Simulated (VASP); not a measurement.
# YTl (Pm-3m) in VASP: settings compared

One crystal, YTl, is run at these levels: PBE0+D3(BJ), PBE0, rSCAN+D4; tasks: band structure, electric field gradients.

Program: VASP 6.6.1. These are calculated values, not measurements. Logs are shortened: lines on timing, memory, paths and dates and some standing lists are left out, and cuts for length are marked.

## Step 1: The crystal as given

It takes space group Pm-3m (No. 221, cubic). The conventional cell has a = 3.751 Å, b = 3.751 Å, c = 3.751 Å, α = 90.00°, β = 90.00°, γ = 90.00°. Around Tl (site symmetry m-3m) lie 8 Y at 3.25 Å. Y (site symmetry m-3m) has 8 Tl at 3.25 Å as nearest neighbours.

## Step 2: Band structure, PBE0+D3(BJ) (volume scaled by 1.08)

POSCAR

```
YTl
3.8485
    0.999992689515      0.000000000000      0.000000000000
    0.000000000000      0.999992689515      0.000000000000
    0.000000000000      0.000000000000      0.999992689515
Tl Y
1 1
Direct
    0.0000000000      0.0000000000      0.0000000000
    0.5000000000      0.5000000000      0.5000000000
```

INCAR.step1

```
PREC = Accurate
ENCUT = 520
EDIFF = 1E-5
ISMEAR = 1
SIGMA = 0.1
LREAL = F
LASPH = T
NELM = 100
ALGO = Normal
ISIF = 2
LWAVE = T
LCHARG = F
LMAXMIX = 4
GGA = PE
```

INCAR.step2

```
PREC = Accurate
ENCUT = 520
EDIFF = 1E-7
ISMEAR = 1
SIGMA = 0.1
LREAL = F
LASPH = T
NELM = 100
ALGO = Normal
ISIF = 2
LWAVE = F
LCHARG = F
LMAXMIX = 4
GGA = PE
LHFCALC = T
AEXX = 0.25
PRECFOCK = Fast
IVDW = 12
ISTART = 1
```

KPOINTS

```
regular mesh
0
Gamma
  4 4 4
```

KPOINTS_OPT

```
path GXMGRX,MR
8
line-mode
reciprocal
 0.0000000000  0.0000000000  0.0000000000  G
 0.0000000000  0.5000000000  0.0000000000  X

 0.0000000000  0.5000000000  0.0000000000  X
 0.5000000000  0.5000000000  0.0000000000  M

 0.5000000000  0.5000000000  0.0000000000  M
 0.0000000000  0.0000000000  0.0000000000  G

 0.0000000000  0.0000000000  0.0000000000  G
 0.5000000000  0.5000000000  0.5000000000  R

 0.5000000000  0.5000000000  0.5000000000  R
 0.0000000000  0.5000000000  0.0000000000  X

 0.5000000000  0.5000000000  0.0000000000  M
 0.5000000000  0.5000000000  0.5000000000  R
```

Potentials or basis: VASP PAW PBE potentials, release 64 (Tl_d, Y_sv).

The run is started by

```
$ cat potpaw_PBE.64/Tl_d/POTCAR potpaw_PBE.64/Y_sv/POTCAR > POTCAR
$ cp INCAR.step1 INCAR
$ mpirun -np 1 vasp_std > vasp.out
$ cp INCAR.step2 INCAR
$ mpirun -np 1 vasp_std > vasp.out
```

OUTCAR:

```text
PREC = Accurate
   ENCUT = 520
   EDIFF = 1E-7
   ISMEAR = 1
   LREAL = F
   LASPH = T
   NELM = 100
   ISIF = 2
   GGA = PE
   LHFCALC = T
   AEXX = 0.25
   PRECFOCK = Fast
   IVDW = 12
   ISTART = 1
 IVDW          = 12

 ion  position               nearest neighbor table
   1  0.000  0.000  0.000-   2 3.33   2 3.33   2 3.33   2 3.33   2 3.33   2 3.33   2 3.33   2 3.33

   2  0.500  0.500  0.500-   1 3.33   1 3.33   1 3.33   1 3.33   1 3.33   1 3.33   1 3.33   1 3.33

  LATTYP: Found a simple cubic cell.
 ALAT       =     3.8484718656

  Lattice vectors:

 A1 = (   3.8484718656,   0.0000000000,   0.0000000000)
 A2 = (   0.0000000000,   3.8484718656,   0.0000000000)
 A3 = (   0.0000000000,   0.0000000000,   3.8484718656)

Analysis of symmetry for initial positions (statically):
=====================================================================
 Subroutine PRICEL returns:
 Original cell was already a primitive cell.

 Routine SETGRP: Setting up the symmetry group for a
 simple cubic supercell.

 Subroutine GETGRP returns: Found 48 space group operations
 (whereof 48 operations were pure point group operations)
 out of a pool of 48 trial point group operations.

The static configuration has the point symmetry O_h .

Analysis of symmetry for dynamics (positions and initial velocities):
=====================================================================
 Subroutine PRICEL returns:
 Original cell was already a primitive cell.

 Routine SETGRP: Setting up the symmetry group for a
 simple cubic supercell.

 Subroutine GETGRP returns: Found 48 space group operations
 (whereof 48 operations were pure point group operations)
 out of a pool of 48 trial point group operations.

The dynamic configuration has the point symmetry O_h .

 Subroutine INISYM returns: Found 48 space group operations
 (whereof 48 operations are pure point group operations),
 and found     1 'primitive' translations

----------------------------------------------------------------------------------------

                                     Primitive cell

  volume of cell :      56.9987

  direct lattice vectors                    reciprocal lattice vectors
     3.848471866  0.000000000  0.000000000     0.259843396  0.000000000  0.000000000
     0.000000000  3.848471866  0.000000000     0.000000000  0.259843396  0.000000000
     0.000000000  0.000000000  3.848471866     0.000000000  0.000000000  0.259843396

  length of vectors
     3.848471866  3.848471866  3.848471866     0.259843396  0.259843396  0.259843396

  position of ions in fractional coordinates (direct lattice)
     0.000000000  0.000000000  0.000000000
     0.500000000  0.500000000  0.500000000

  ion indices of the primitive-cell ions
   primitive index   ion index
                 1           1
                 2           2

----------------------------------------------------------------------------------------

 KPOINTS: regular mesh

Automatic generation of k-mesh.
 Grid dimensions read from file:
 generate k-points for:    4    4    4

 Generating k-lattice:

  Cartesian coordinates                     Fractional coordinates (reciprocal lattice)
     0.064960849  0.000000000  0.000000000     0.250000000  0.000000000  0.000000000
     0.000000000  0.064960849  0.000000000     0.000000000  0.250000000  0.000000000
     0.000000000  0.000000000  0.064960849     0.000000000  0.000000000  0.250000000

  Length of vectors
     0.064960849  0.064960849  0.064960849

  Shift w.r.t. Gamma in fractional coordinates (k-lattice)
     0.000000000  0.000000000  0.000000000

 Subroutine IBZKPT returns following result:
 ===========================================

 Found     10 irreducible k-points:

 Following reciprocal coordinates:
            Coordinates               Weight
  0.000000  0.000000  0.000000      1.000000
  0.250000  0.000000  0.000000      6.000000
  0.500000  0.000000  0.000000      3.000000
  0.250000  0.250000  0.000000     12.000000
  0.500000  0.250000  0.000000     12.000000
  0.500000  0.500000  0.000000      3.000000
  0.250000  0.250000  0.250000      8.000000
  0.500000  0.250000  0.250000     12.000000
  0.500000  0.500000  0.250000      6.000000
  0.500000  0.500000  0.500000      1.000000
   k-points           NKPTS =     10   k-points in BZ     NKDIM =     64   number of bands    NBANDS=     16
   number of dos      NEDOS =    301   number of ions     NIONS =      2
   total plane-waves  NPLWV =  27000
   dimension x,y,z NGX =    30 NGY =   30 NGZ =   30
   dimension x,y,z NGXF=    60 NGYF=   60 NGZF=   60
   ions per type =               1   1
   NGX,Y,Z   is equivalent  to a cutoff of  12.96, 12.96, 12.96 a.u.
   NGXF,Y,Z  is equivalent  to a cutoff of  25.92, 25.92, 25.92 a.u.
 SYSTEM =  unknown system
   PREC   = accura    normal or accurate (medium, high low for compatibility)
   ISTART =      1    job   : 0-new  1-cont  2-samecut
   ICHARG =      0    charge: 1-file 2-atom 10-const
   ISPIN  =      1    spin polarized calculation?
   LNONCOLLINEAR =      F non collinear calculations
   LSORBIT =      F    spin-orbit coupling
   LASPH  =      T    aspherical Exc in radial PAW
   ENCUT  =  520.0 eV  38.22 Ry    6.18 a.u.   7.16  7.16  7.16*2*pi/ulx,y,z
   NELM   =    100;   NELMIN=  2; NELMDL=  0     # of ELM steps
   EDIFF  = 0.1E-06   stopping-criterion for ELM
   LREAL  =      F    real-space projection
   EDIFFG = 0.1E-05   stopping-criterion for IOM
   NSW    =      0    number of steps for IOM
   IBRION =     -1    ionic relax: 0-MD 1-quasi-New 2-CG
   NFREE  =      0    steps in history (QN), initial steepest desc. (CG)
   ISIF   =      2    stress and relaxation
   ISYM   =      3    0-nonsym 1-usesym 2-fastsym
   POTIM  = 0.5000    time-step for ionic-motion
   TEBEG  =    0.0;   TEEND  =   0.0 temperature during run
   PSTRESS=    0.0 pullay stress
   NELECT =      24.0000    total number of electrons
   NUPDOWN=      -1.0000    fix difference up-down
   EMIN   =  10.00;   EMAX   =-10.00  energy-range for DOS
   EFERMI =   0.00;   METHOD = LEGACY
   ISMEAR =     1;   SIGMA  =   0.10  broadening in eV -4-tet -1-fermi 0-gaus
   EFERMI_NEDOS =   21; number of points for ismear=-14 and -15
   IALGO  =     38    algorithm
   IMIX   =      1    mixing-type and parameters
     AMIX     =   0.40;   BMIX     =  1.00
     AMIX_MAG =   1.60;   BMIX_MAG =  1.00
  volume/ion in A,a.u.               =      28.50       192.32
  Fermi-wavevector in a.u.,A,eV,Ry     =   1.227035  2.318760 20.485132  1.505615
  Thomas-Fermi vector in A             =   2.362013
   LORBIT       =      0    0 simple, 1 ext, 2 COOP (PROOUT), +10 PAW based schemes
   GGA     = PE    functional components
   LHFCALC =     T    Hartree Fock is set to
   PRECFOCK=fast      Normal, Fast or Accurate (Low or Medium for compatibility)
   ENCUT4O =  -1.0   cutoff for four orbital integrals eV
   NKREDX  =     1    reduce k-point grid by
   NKREDY  =     1    reduce k-point grid by
   NKREDZ  =     1    reduce k-point grid by
   AEXX    =    0.2500 exact exchange contribution
   HFSCREEN=    0.0000 screening length (either q_TF or 0.3 A-1)
   HFSCREENC=   0.0000 screening length for correlation (either q_TF or 0.3 A-1)
   ENCUTFOCK=  -1.0 apply spherical cutoff to Coloumb kernel
   IVDW    =    12    specifies the selected vdW correction
   LEPSILON=     F    determine dielectric tensor
   LRPA    =     F    only Hartree local field effects (RPA)
 non-spin polarized calculation
 Methfessel and Paxton  Order N= 1 SIGMA  =   0.10
  energy-cutoff  :      520.00
  volume of cell :       57.00
 maximum number of plane-waves:      1568
 NGX is ok and might be reduce to    30
  NGX = 16; NGY = 16; NGZ = 16

 number of electron      23.9999998 magnetization

 Free energy of the ion-electron system (eV)
  ---------------------------------------------------
  ext. energy  EPLUGINS =         0.00000000
  ---------------------------------------------------
  free energy    TOTEN  =       -11.94256620 eV

  energy without entropy =      -11.94139945  energy(sigma->0) =      -11.94217728

 E-fermi :   5.3752     XC(G=0):  -8.0032

 val. band max:        5.3550180200   @ k =   0.5000   0.5000   0.0000
 cond. band min:       5.8886739027   @ k =   0.0000   0.0000   0.0000
 fundamental gap:      0.5336558827
 Fermi energy:         5.3751581680

 k-point     1 :       0.0000    0.0000    0.0000
  band No.  band energies     occupation
      1     -41.8933      2.00000
      2     -20.4082      2.00000
      3     -20.4082      2.00000
      4     -20.4082      2.00000
      5      -8.0743      2.00000
      6      -8.0743      2.00000
[... 8 lines left out ...]
     15       8.9701      0.00000
     16       9.6210      0.00000

 k-point     2 :       0.2500    0.0000    0.0000
  band No.  band energies     occupation
      1     -41.8882      2.00000
      2     -20.5035      2.00000
      3     -20.4011      2.00000
      4     -20.4011      2.00000
      5      -8.0569      2.00000
      6      -7.9564      2.00000
[... 8 lines left out ...]
     15       8.5413      0.00000
     16       9.5905      0.00000

 k-point     3 :       0.5000    0.0000    0.0000
  band No.  band energies     occupation
      1     -41.8831      2.00000
      2     -20.5972      2.00000
      3     -20.3936      2.00000
      4     -20.3936      2.00000
      5      -8.0395      2.00000
      6      -7.9000      2.00000
[... 8 lines left out ...]
     15       9.5615      0.00000
     16      10.6014      0.00000

 k-point     4 :       0.2500    0.2500    0.0000
  band No.  band energies     occupation
      1     -41.8833      2.00000
      2     -20.4966      2.00000
      3     -20.4848      2.00000
      4     -20.3925      2.00000
      5      -8.0013      2.00000
      6      -7.9319      2.00000
[... 8 lines left out ...]
     15       8.9365      0.00000
     16       9.8387      0.00000

 k-point     5 :       0.5000    0.2500    0.0000
  band No.  band energies     occupation
      1     -41.8783      2.00000
      2     -20.5787      2.00000
      3     -20.4781      2.00000
      4     -20.3837      2.00000
      5      -7.9869      2.00000
      6      -7.9809      2.00000
[... 8 lines left out ...]
     15       8.9234      0.00000
     16      10.5672      0.00000

 k-point     6 :       0.5000    0.5000    0.0000
  band No.  band energies     occupation
      1     -41.8735      2.00000
      2     -20.5615      2.00000
      3     -20.5615      2.00000
      4     -20.3735      2.00000
      5      -8.0680      2.00000
      6      -7.9553      2.00000
[... 8 lines left out ...]
     15       8.4345      0.00000
     16      10.1637      0.00000

 k-point     7 :       0.2500    0.2500    0.2500
  band No.  band energies     occupation
      1     -41.8785      2.00000
      2     -20.4867      2.00000
      3     -20.4748      2.00000
      4     -20.4748      2.00000
      5      -7.9400      2.00000
      6      -7.9187      2.00000
[... 8 lines left out ...]
     15       7.7181      0.00000
     16       9.8767      0.00000

 k-point     8 :       0.5000    0.2500    0.2500
  band No.  band energies     occupation
      1     -41.8737      2.00000
      2     -20.5631      2.00000
      3     -20.4696      2.00000
      4     -20.4647      2.00000
      5      -7.9996      2.00000
      6      -7.9460      2.00000
[... 8 lines left out ...]
     15       7.9079      0.00000
     16       9.0879      0.00000

 k-point     9 :       0.5000    0.5000    0.2500
  band No.  band energies     occupation
      1     -41.8690      2.00000
      2     -20.5486      2.00000
      3     -20.5486      2.00000
      4     -20.4563      2.00000
      5      -8.0248      2.00000
      6      -7.9610      2.00000
[... 8 lines left out ...]
     15       9.0912      0.00000
     16       9.0912      0.00000

 k-point    10 :       0.5000    0.5000    0.5000
  band No.  band energies     occupation
      1     -41.8646      2.00000
      2     -20.5360      2.00000
      3     -20.5360      2.00000
      4     -20.5360      2.00000
      5      -7.9836      2.00000
      6      -7.9836      2.00000
[... 8 lines left out ...]
     15       9.9279      0.00000
     16       9.9279      0.00000

------------------------ aborting loop because EDIFF is reached ----------------------------------------

 Edisp (eV)   -0.85782

 E8    (eV) :    -0.5331

  FORCE on cell =-STRESS in cart. coord.  units (eV):
  Direction    XX          YY          ZZ          XY          YZ          ZX
  --------------------------------------------------------------------------------------
  -------------------------------------------------------------------------------------
  Total      -1.71093    -1.71093    -1.71093    -0.00000     0.00000    -0.00000
  in kB     -48.09266   -48.09266   -48.09266    -0.00000     0.00000    -0.00000
  external pressure =      -48.09 kB  Pullay stress =        0.00 kB

 VOLUME and BASIS-vectors are now :
 -----------------------------------------------------------------------------
  energy-cutoff  :      520.00
  volume of cell :       57.00
      direct lattice vectors                 reciprocal lattice vectors
     3.848471866  0.000000000  0.000000000     0.259843396  0.000000000  0.000000000
     0.000000000  3.848471866  0.000000000     0.000000000  0.259843396  0.000000000
     0.000000000  0.000000000  3.848471866     0.000000000  0.000000000  0.259843396

 POSITION                                       TOTAL-FORCE (eV/Angst)
 -----------------------------------------------------------------------------------
      0.00000      0.00000      0.00000         0.000000      0.000000      0.000000
      1.92424      1.92424      1.92424         0.000000      0.000000      0.000000
 -----------------------------------------------------------------------------------
    total drift:                                0.000000      0.000000      0.000000

  FREE ENERGIE OF THE ION-ELECTRON SYSTEM (eV)
  ---------------------------------------------------
  free  energy   TOTEN  =       -12.8003857870 eV

  energy  without entropy=      -12.7992190401  energy(sigma->0) =      -12.79999687
```

Wall time 30 min (1 thread of Intel Xeon Platinum 8488C (Sapphire Rapids), shared host); peak memory 0.21 GiB.

Results:

* Free energy: -12.8004 eV
* Pressure: -4.8 GPa
* Dispersion energy per atom: -0.429 eV

Levels at the corners of the path, in eV from the Fermi level:
| point | band 10 | band 11 | band 12 | band 13 | band 14 | band 15 |
| --- | --- | --- | --- | --- | --- | --- |
| Γ | -10.11 | 0.51 | 0.51 | 3.59 | 3.60 | 3.60 |
| X | -7.84 | -4.95 | 0.90 | 1.25 | 1.25 | 4.19 |
| X | -7.84 | -4.95 | 0.90 | 1.25 | 1.25 | 4.19 |
| M | -7.14 | -2.09 | -2.09 | -0.02 | 3.06 | 3.06 |
| M | -7.14 | -2.09 | -2.09 | -0.02 | 3.06 | 3.06 |
| Γ | -10.11 | 0.51 | 0.51 | 3.59 | 3.60 | 3.60 |
| Γ | -10.11 | 0.51 | 0.51 | 3.59 | 3.60 | 3.60 |
| R | -4.79 | -2.90 | -2.90 | -2.90 | 4.55 | 4.55 |
| R | -4.79 | -2.90 | -2.90 | -2.90 | 4.55 | 4.55 |
| X | -7.84 | -4.95 | 0.90 | 1.25 | 1.25 | 4.19 |
| M | -7.14 | -2.09 | -2.09 | -0.02 | 3.06 | 3.06 |
| R | -4.79 | -2.90 | -2.90 | -2.90 | 4.55 | 4.55 |

Caveat: the k mesh is coarse (spacing up to 0.41 Å⁻¹), so the values aren't converged, least of all with exact exchange; an unscreened hybrid on a path of extra k points without a Coulomb cutoff has errors near the mesh points, so the bands along the path aren't reliable; the PAW data sets were made with another functional, which shifts forces and pressure a little; spin-orbit coupling is left out, which moves the levels of the heavy elements; pairwise dispersion overbinds metals, which lowers pressure and volume.

[end of part 1 of 2]
